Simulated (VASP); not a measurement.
# SrB6 with PBEsol + D3(BJ): from relaxation to properties, part 2 of 2

Aim: relax SrB6 with PBEsol + D3(BJ), compute its properties on that cell and hold them against experiment. The start is a computed cell from the Materials Project.

VASP 6.6.1, plane waves and PAW; the level of theory is named at each step.

So far. Step 6 (Band structure (PBEsol + D3(BJ))): There is no gap at this level; the bands overlap by 0.04 eV. Step 9 (Field gradients at the nuclei (PBEsol + D3(BJ))): The largest gradient, -14.45 V/Å², sits on B2 and like sites; times the quadrupole moment of a nucleus that has one, it gives the coupling that NMR and NQR see. The relaxed cell has a = 4.149 Å (conventional setting).

## 10. Bands along the symmetry lines (PBEsol + D3(BJ) + SOC)

This step: PBEsol with D3(BJ), spin-orbit coupling; plane waves and PAW (Sr_sv, B) (VASP 6.6.1).

Levels along the symmetry lines show where the bands peak and cross; KPOINTS_OPT computes them in the converged potential. Spin-orbit coupling needs spinors and the noncollinear program, where each band holds one electron.

INCAR reads:

```
SYSTEM = SrB6
PREC = Accurate
ENCUT = 420
EDIFF = 1E-06
NELM = 100
ISMEAR = 0
SIGMA = 0.05
LREAL = .FALSE.
ALGO = Normal
GGA = PS
IVDW = 12
LNONCOLLINEAR = .TRUE.
MAGMOM = 0 0 0 0 0 0 0 0 0 0 0 0 0 0 0 0 0 0 0 0 0
NBANDS = 42
GGA_COMPAT = .FALSE.
LASPH = .TRUE.
LSORBIT = .TRUE.
LORBIT = 11
LWAVE = .FALSE.
LCHARG = .FALSE.
KPAR = 4
```

POSCAR reads:

```
SrB6
1.0
    4.1486016972      0.0000000000      0.0000000000
    0.0000000000      4.1486016972      0.0000000000
    0.0000000000      0.0000000000      4.1486016972
Sr B
1 6
Direct
    0.0000000000      0.0000000000      0.0000000000
    0.2022348665      0.5000000000      0.5000000000
    0.5000000000      0.5000000000      0.7977651335
    0.5000000000      0.5000000000      0.2022348665
    0.5000000000      0.2022348665      0.5000000000
    0.5000000000      0.7977651335      0.5000000000
    0.7977651335      0.5000000000      0.5000000000
```

KPOINTS reads:

```
Automatic mesh
0
Gamma
5 5 5
0 0 0
```

KPOINTS_OPT reads:

```
Line mode
12
Line-mode
Reciprocal
  0.00000000   0.00000000   0.00000000 GAMMA
  0.00000000   0.50000000   0.00000000 X

  0.00000000   0.50000000   0.00000000 X
  0.50000000   0.50000000   0.00000000 M

  0.50000000   0.50000000   0.00000000 M
  0.00000000   0.00000000   0.00000000 GAMMA

  0.00000000   0.00000000   0.00000000 GAMMA
  0.50000000   0.50000000   0.50000000 R

  0.50000000   0.50000000   0.50000000 R
  0.00000000   0.50000000   0.00000000 X

  0.50000000   0.50000000   0.00000000 M
  0.50000000   0.50000000   0.50000000 R
```

PAW data sets: Sr_sv and B (PBE family, release 64).

Launch:

```sh
$ mpirun -np 4 vasp_ncl
```

It took 41 s on 4 MPI ranks of Intel Xeon 6975P-C (Granite Rapids), shared host; peak memory 1.1 GiB.

The k-mesh is coarse for a metal. LASPH is switched on together with spin-orbit coupling, so the change from the scalar run holds both.

This step gave:

```yaml
bands: 42
irreducible_k_points: 10
free_energy_toten: -48.61 eV
energy_at_zero_smearing: -48.61 eV
fermi_energy: 4.506 eV
pressure: -0.1644 GPa
```

On-site spin-orbit energy by atom:

```tsv
atom	on-site spin-orbit energy (eV)
Sr1	-0.176
B2	0.000
B3	0.000
B4	0.000
B5	0.000
B6	0.000
B7	0.000
```

The electronic bands at the labelled points (eV, zero at the Fermi level; # counts the bands kept):

```tsv
point	#13	#14	#15	#16	#17	#18	#19	#20
Γ	-0.32	-0.32	-0.32	-0.32	-0.32	-0.32	2.78	2.78
0.45 of the way	-1.31	-1.31	-1.30	-1.30	-0.16	-0.16	1.01	1.01
X	-2.14	-2.14	-1.69	-1.69	-0.21	-0.21	0.07	0.07
0.45 of the way	-2.43	-2.43	-1.54	-1.54	-1.33	-1.33	1.21	1.21
M	-2.75	-2.75	-1.39	-1.39	-1.39	-1.39	3.38	3.38
0.45 of the way	-2.68	-2.68	-2.04	-2.04	-1.21	-1.21	2.27	2.27
Γ	-0.32	-0.32	-0.32	-0.32	-0.32	-0.32	2.78	2.78
0.45 of the way	-2.51	-2.51	-2.49	-2.49	-1.86	-1.86	3.48	3.48
R	-1.00	-1.00	-1.00	-1.00	-1.00	-1.00	5.55	5.55
0.45 of the way	-2.29	-2.29	-2.19	-2.19	-1.21	-1.21	3.42	3.42
X	-2.14	-2.14	-1.69	-1.69	-0.21	-0.21	0.07	0.07
jump to M	-2.75	-2.75	-1.39	-1.39	-1.39	-1.39	3.38	3.38
0.55 of the way	-2.47	-2.47	-1.08	-1.08	-1.08	-1.08	5.11	5.11
R	-1.00	-1.00	-1.00	-1.00	-1.00	-1.00	5.55	5.55
```

Of the projections kept (Sr, B), the largest for each band there; the rest of the weight can lie on other orbitals:

```tsv
point	#13	#14	#15	#16	#17	#18	#19	#20
Γ	B 0.93	B 0.93	B 0.93	B 0.93	B 0.93	B 0.93	B 1.00	B 1.00
X	B 0.96	B 0.96	B 0.99	B 0.99	B 0.57	B 0.57	B 1.00	B 1.00
M	B 0.90	B 0.90	B 1.00	B 1.00	B 1.00	B 1.00	B 0.88	B 0.88
Γ	B 0.93	B 0.93	B 0.93	B 0.93	B 0.93	B 0.93	B 1.00	B 1.00
R	B 1.00	B 1.00	B 1.00	B 1.00	B 1.00	B 1.00	B 1.00	B 1.00
X	B 0.96	B 0.96	B 0.99	B 0.99	B 0.57	B 0.57	B 1.00	B 1.00
```

Force by atom:

```tsv
atom	x (eV/Å)	y (eV/Å)	z (eV/Å)	size
Sr1	0.000	0.000	0.000	0.000
B2	-0.108	0.000	0.000	0.108
B3	0.000	0.000	0.108	0.108
B4	0.000	0.000	-0.108	0.108
B5	0.000	-0.108	0.000	0.108
B6	0.000	0.108	0.000	0.108
B7	0.108	0.000	0.000	0.108
```

There is no gap at this level; the bands overlap by 0.03 eV.

## 11. A semilocal run for the hybrid's start

This step: PBEsol; plane waves and PAW (Sr_sv, B) (VASP 6.6.1).

A hybrid converges badly from random orbitals, so a cheap semilocal run writes a WAVECAR on the same mesh first.

INCAR reads:

```
SYSTEM = SrB6
PREC = Accurate
ENCUT = 420
EDIFF = 1E-05
NELM = 100
ISMEAR = 0
SIGMA = 0.05
LREAL = .FALSE.
ALGO = Normal
GGA = PS
NBANDS = 21
LORBIT = 11
LWAVE = .TRUE.
LCHARG = .FALSE.
KPAR = 4
```

POSCAR is that of step 10.

KPOINTS reads:

```
Automatic mesh
0
Gamma
4 4 4
0 0 0
```

Launch:

```sh
$ mpirun -np 4 vasp_std
```

It took 2.8 s on 4 MPI ranks; peak memory 0.58 GiB.

At this level the cell is under a pressure of 2.9 GPa, so at these settings it is away from equilibrium.

A gap read on the k-mesh alone can miss the band edges.

This step gave:

```yaml
scf_cycles: 13
bands: 21
free_energy_toten: -47.13 eV
fermi_energy: 4.470 eV
pressure: 2.905 GPa
metallic: no
valence_top_at_k: 0.25, 0, 0
gap_on_the_k_mesh: 0.2080 eV
least_direct_gap_on_the_k_mesh: 0.2732 eV
```

Force by atom:

```tsv
atom	x (eV/Å)	y (eV/Å)	z (eV/Å)	size
Sr1	0.0000	0.0000	0.0000	0.0000
B2	-0.0911	0.0000	0.0000	0.0911
B3	0.0000	0.0000	0.0911	0.0911
B4	0.0000	0.0000	-0.0911	0.0911
B5	0.0000	-0.0911	0.0000	0.0911
B6	0.0000	0.0911	0.0000	0.0911
B7	0.0911	0.0000	0.0000	0.0911
```

## 12. Band structure (HSE06)

This step: HSE06; plane waves and PAW (Sr_sv, B) (VASP 6.6.1).

HSE06 mixes in a quarter of exact exchange at short range, at far higher cost; in semiconductors this cures much of the gap error, while metals seldom gain.

INCAR reads:

```
SYSTEM = SrB6
PREC = Accurate
ENCUT = 420
EDIFF = 1E-06
NELM = 100
ISMEAR = 0
SIGMA = 0.05
LREAL = .FALSE.
ALGO = Normal
LHFCALC = .TRUE.
AEXX = 0.25
GGA = PE
HFSCREEN = 0.2
LASPH = .TRUE.
NBANDS = 21
PRECFOCK = Fast
LORBIT = 11
LWAVE = .FALSE.
LCHARG = .FALSE.
KPAR = 4
```

POSCAR is that of step 11.

KPOINTS is that of step 11.

Edit KPOINTS_OPT of step 10 so:

```diff
@@ -1,3 +1,3 @@
 Line mode
-12
+6
 Line-mode
```

The WAVECAR or CHGCAR of an earlier step is read.

Launch:

```sh
$ mpirun -np 4 vasp_std
```

It took 3.3 min on 4 MPI ranks; peak memory 1.1 GiB.

Numbers from this step:

| Property | Result |
| --- | --- |
| SCF cycles | 9 |
| free energy (TOTEN) | -49.42 eV |
| Fermi energy | 4.502 eV |
| least gap on mesh and path | 0.2725 eV |
| least direct gap on mesh and path | 0.2727 eV |
| valence top at k | 0, 0.5, 0 |
| least direct gap at k | 0, 0.5, 0 |

Electronic bands along the path, in eV, zero at the valence-band top; v1 is the highest filled band, c1 the lowest empty one:

```tsv
point	v4	v3	v2	v1	c1	c2	c3	c4
Γ	-6.20	-0.41	-0.41	-0.41	3.46	3.46	3.46	4.91
0.40 of the way	-4.45	-1.33	-1.33	-0.28	1.80	4.40	4.40	5.32
X	-2.47	-2.47	-2.16	0.00	0.27	4.38	4.38	5.45
0.60 of the way	-3.03	-2.90	-2.16	-1.91	2.53	4.16	6.80	7.22
M	-3.10	-3.10	-1.81	-1.81	4.12	4.12	6.29	6.30
0.60 of the way	-4.15	-2.36	-1.73	-0.84	2.87	2.97	5.65	5.91
Γ	-6.20	-0.41	-0.41	-0.41	3.46	3.46	3.46	4.91
0.60 of the way	-3.63	-2.62	-2.62	-2.62	5.17	5.17	5.69	6.63
R	-4.36	-1.36	-1.36	-1.36	6.36	6.40	7.95	7.95
0.40 of the way	-3.95	-2.56	-2.53	-1.54	4.76	5.92	6.47	6.91
X	-2.47	-2.47	-2.16	0.00	0.27	4.38	4.38	5.45
jump to M	-3.10	-3.10	-1.81	-1.81	4.12	4.12	6.29	6.30
0.40 of the way	-3.68	-3.68	-1.55	-1.55	5.19	5.19	6.37	6.74
R	-4.36	-1.36	-1.36	-1.36	6.36	6.40	7.95	7.95
```

Of the projections kept (Sr, B), the largest for each band there; the rest of the weight can lie on other orbitals:

```tsv
point	v4	v3	v2	v1	c1	c2	c3	c4
Γ	B 0.97	B 0.93	B 0.93	B 0.93	B 1.00	B 1.00	B 1.00	Sr 0.74
X	B 0.96	B 0.96	B 0.99	B 1.00	B 0.57	B 0.65	B 0.65	B 0.60
M	B 0.91	B 0.91	B 1.00	B 1.00	B 0.89	B 0.89	Sr 0.52	Sr 0.87
Γ	B 0.97	B 0.93	B 0.93	B 0.93	B 1.00	B 1.00	B 1.00	Sr 0.74
R	B 0.89	B 1.00	B 1.00	B 1.00	B 1.00	Sr 1.00	Sr 0.84	Sr 0.84
X	B 0.96	B 0.96	B 0.99	B 1.00	B 0.57	B 0.65	B 0.65	B 0.60
```

Force by atom:

```tsv
atom	x (eV/Å)	y (eV/Å)	z (eV/Å)	size
Sr1	0.000	0.000	0.000	0.000
B2	0.355	0.000	0.000	0.355
B3	0.000	0.000	-0.355	0.355
B4	0.000	0.000	0.355	0.355
B5	0.000	0.355	0.000	0.355
B6	0.000	-0.355	0.000	0.355
B7	-0.355	0.000	0.000	0.355
```

The gap is 0.27 eV, direct at X.

On this path the gap is direct, 0.27 eV, with the valence top at X and the conduction bottom at X.

## 13. Band structure (TB-mBJ)

This step: TB-mBJ; plane waves and PAW (Sr_sv, B) (VASP 6.6.1).

Levels along the symmetry lines show where the bands peak and cross; KPOINTS_OPT computes them in the converged potential. TB-mBJ is a local potential fitted to gaps: it costs far less than a hybrid but gives no energy.

INCAR reads:

```
SYSTEM = SrB6
PREC = Accurate
ENCUT = 420
EDIFF = 1E-06
NELM = 150
ISMEAR = 0
SIGMA = 0.05
LREAL = .FALSE.
ALGO = Normal
METAGGA = MBJ
LASPH = .TRUE.
NBANDS = 32
LORBIT = 11
LWAVE = .FALSE.
LCHARG = .FALSE.
KPAR = 4
```

POSCAR is that of step 12.

KPOINTS reads:

```
Automatic mesh
0
Gamma
7 7 7
0 0 0
```

Edit KPOINTS_OPT of step 12 so:

```diff
@@ -1,3 +1,3 @@
 Line mode
-6
+12
 Line-mode
```

Launch:

```sh
$ mpirun -np 4 vasp_std
```

Elapsed: 31 s, on 4 MPI ranks; peak memory 0.74 GiB; 2 min of CPU time.

This functional is a potential without an energy, so its energies, forces and stress mean nothing and are not read.

This step gave:

* SCF cycles: 46
* bands: 32
* irreducible k-points: 20
* Fermi energy: 4.701 eV
* least gap on mesh and path: 0.04810 eV
* least direct gap on mesh and path: 0.04810 eV
* conduction bottom at k: 0, 0.5, 0

Electronic bands along the path, in eV, zero at the valence-band top; v1 is the highest filled band, c1 the lowest empty one:

```tsv
point	v4	v3	v2	v1	c1	c2	c3	c4
Γ	-5.82	-0.41	-0.41	-0.41	2.95	2.95	2.95	4.18
0.45 of the way	-3.92	-1.38	-1.38	-0.25	1.20	3.84	3.84	4.65
X	-2.23	-2.23	-2.15	0.00	0.05	3.59	3.59	4.83
0.45 of the way	-3.56	-2.50	-1.98	-1.42	1.41	3.56	5.47	5.72
M	-2.82	-2.82	-1.85	-1.85	3.61	3.61	5.22	5.39
0.45 of the way	-3.15	-3.00	-2.10	-1.31	2.42	2.58	5.18	5.24
Γ	-5.82	-0.41	-0.41	-0.41	2.95	2.95	2.95	4.18
0.45 of the way	-3.52	-2.55	-2.55	-1.96	3.62	3.62	4.14	5.42
R	-3.89	-1.47	-1.47	-1.47	5.69	5.72	6.56	6.56
0.45 of the way	-3.49	-2.79	-2.40	-1.65	3.59	4.76	5.39	5.93
X	-2.23	-2.23	-2.15	0.00	0.05	3.59	3.59	4.83
jump to M	-2.82	-2.82	-1.85	-1.85	3.61	3.61	5.22	5.39
0.55 of the way	-3.55	-2.90	-1.54	-1.54	5.23	5.23	5.42	6.03
R	-3.89	-1.47	-1.47	-1.47	5.69	5.72	6.56	6.56
```

Of the projections kept (Sr, B), the largest for each band there; the rest of the weight can lie on other orbitals:

```tsv
point	v4	v3	v2	v1	c1	c2	c3	c4
Γ	B 0.97	B 0.92	B 0.92	B 0.92	B 1.00	B 1.00	B 1.00	Sr 0.78
X	B 0.96	B 0.96	B 0.99	B 1.00	B 0.55	B 0.59	B 0.59	B 0.56
M	B 0.89	B 0.89	B 1.00	B 1.00	B 0.90	B 0.90	Sr 0.60	Sr 0.90
Γ	B 0.97	B 0.92	B 0.92	B 0.92	B 1.00	B 1.00	B 1.00	Sr 0.78
R	B 0.91	B 1.00	B 1.00	B 1.00	B 1.00	Sr 1.00	Sr 0.86	Sr 0.86
X	B 0.96	B 0.96	B 0.99	B 1.00	B 0.55	B 0.59	B 0.59	B 0.56
```

The gap moves by -0.22 eV against HSE06, which ran on another mesh.

## 14. Band structure (PBEsol + D3(BJ)), changed input

This step: PBEsol with D3(BJ); plane waves and PAW (Sr_sv, B) (VASP 6.6.1).

Levels along the symmetry lines show where the bands peak and cross; KPOINTS_OPT computes them in the converged potential. Some settings are moved from the usual, to see what they do.

INCAR reads:

```
SYSTEM = SrB6
PREC = Accurate
ENCUT = 420
EDIFF = 1E-06
NELM = 100
ISMEAR = 0
SIGMA = 0.05
LREAL = .FALSE.
ALGO = Normal
GGA = PS
IVDW = 12
NBANDS = 32
LORBIT = 11
LWAVE = .FALSE.
LCHARG = .FALSE.
KPAR = 4
NELECT = 28.02
ADDGRID = .TRUE.
```

POSCAR is that of step 13.

KPOINTS reads:

```
Automatic mesh
0
Gamma
9 9 9
0 0 0
```

KPOINTS_OPT is that of step 13.

Launch:

```sh
$ mpirun -np 4 vasp_std
```

It took 17 s on 4 MPI ranks; peak memory 0.95 GiB.

The run converged; its settings lie outside those of the reference runs, so its numbers are set aside.

Settings moved from the usual: k-mesh = 9×9×9, ADDGRID = True and NELECT = 28.02.

NELECT differs from the neutral count, so the cell is charged against a uniform background: another system, not a numerical setting. The mesh holds 35 irreducible points against 20.

## 15. Results

| Quantity | Value |
| --- | --- |
| relaxed volume | 10.20 Å³/atom |
| relaxed conventional cell a, b, c | 4.149, 4.149, 4.149 Å |
| space group after relaxing, within 0.02 Å | Pm-3m (No. 221) |
| band gap | none; bands overlap by 0.04 eV |
| largest field gradient Vzz | -14.45 V/Å² on B2 |
| band gap (PBEsol + D3(BJ) + SOC) | none; bands overlap by 0.03 eV |
| band gap (HSE06) | 0.272 eV, direct |
| band gap (TB-mBJ) | 0.0481 eV, direct |

In words: With PBEsol + D3(BJ), SrB6 relaxes to 10.20 Å³/atom in space group Pm-3m (held by the symmetry of the run) and has bands that overlap by only 0.04 eV (a semimetal, or a small gap that this level closes) (HSE06 opens 0.272 eV) (TB-mBJ opens 0.0481 eV). Band structure (PBEsol + D3(BJ)): Of the bands kept, 2 cross the Fermi level on this path. Bands along the symmetry lines (PBEsol + D3(BJ) + SOC): Of the bands kept, 2 cross the Fermi level on this path (spinor bands, one electron each). Band structure (HSE06): On this path the gap is direct, 0.27 eV, with the valence top at X and the conduction bottom at X. Band structure (TB-mBJ): On this path the gap is direct, 0.05 eV, with the valence top at X and the conduction bottom at X. The other levels ran on the cell relaxed with PBEsol + D3(BJ), and without spin-orbit coupling unless named. LASPH was switched on together with spin-orbit coupling, so shifts put down to the coupling hold both changes. Semilocal functionals usually underestimate gaps. No search among competing phases was made, and a listed structure need not be the one stable at ambient conditions. All values are for a static lattice at zero temperature.

Calculation against experiment:

```
                 quantity  measured            HSE06           TB-mBJ
band gap (least gap) (eV)      1.15  0.27 (-0.88 eV)  0.05 (-1.10 eV)
```

Measured values from arxiv:cond-mat/0107429 (2001).

**Verdict.** For the band gap, of the levels listed nearest comes HSE06 (-0.88 eV, a clear miss) and farthest TB-mBJ (-1.10 eV, a clear miss). Zero-point and thermal motion shift the measured gap.

[Lines on the potential files, build, host, timing and source positions are cut from VASP's logs without a mark.]

[Logs are printed without paths, hosts, clocks, repeated set-up lines and the standing remarks that a program may print on its own settings, such as how far it seeks lower states.]

[Hosts, paths, dates, database ids (printed as entryN), source tags and the programs' standing remarks are cut or masked in the printed files.]

[A measured line is paired with the nearest computed mode of its activity, which favours agreement.]

[In band tables of VASP the shares of atoms and orbitals are scaled to a sum of 1 inside the atoms' spheres.]
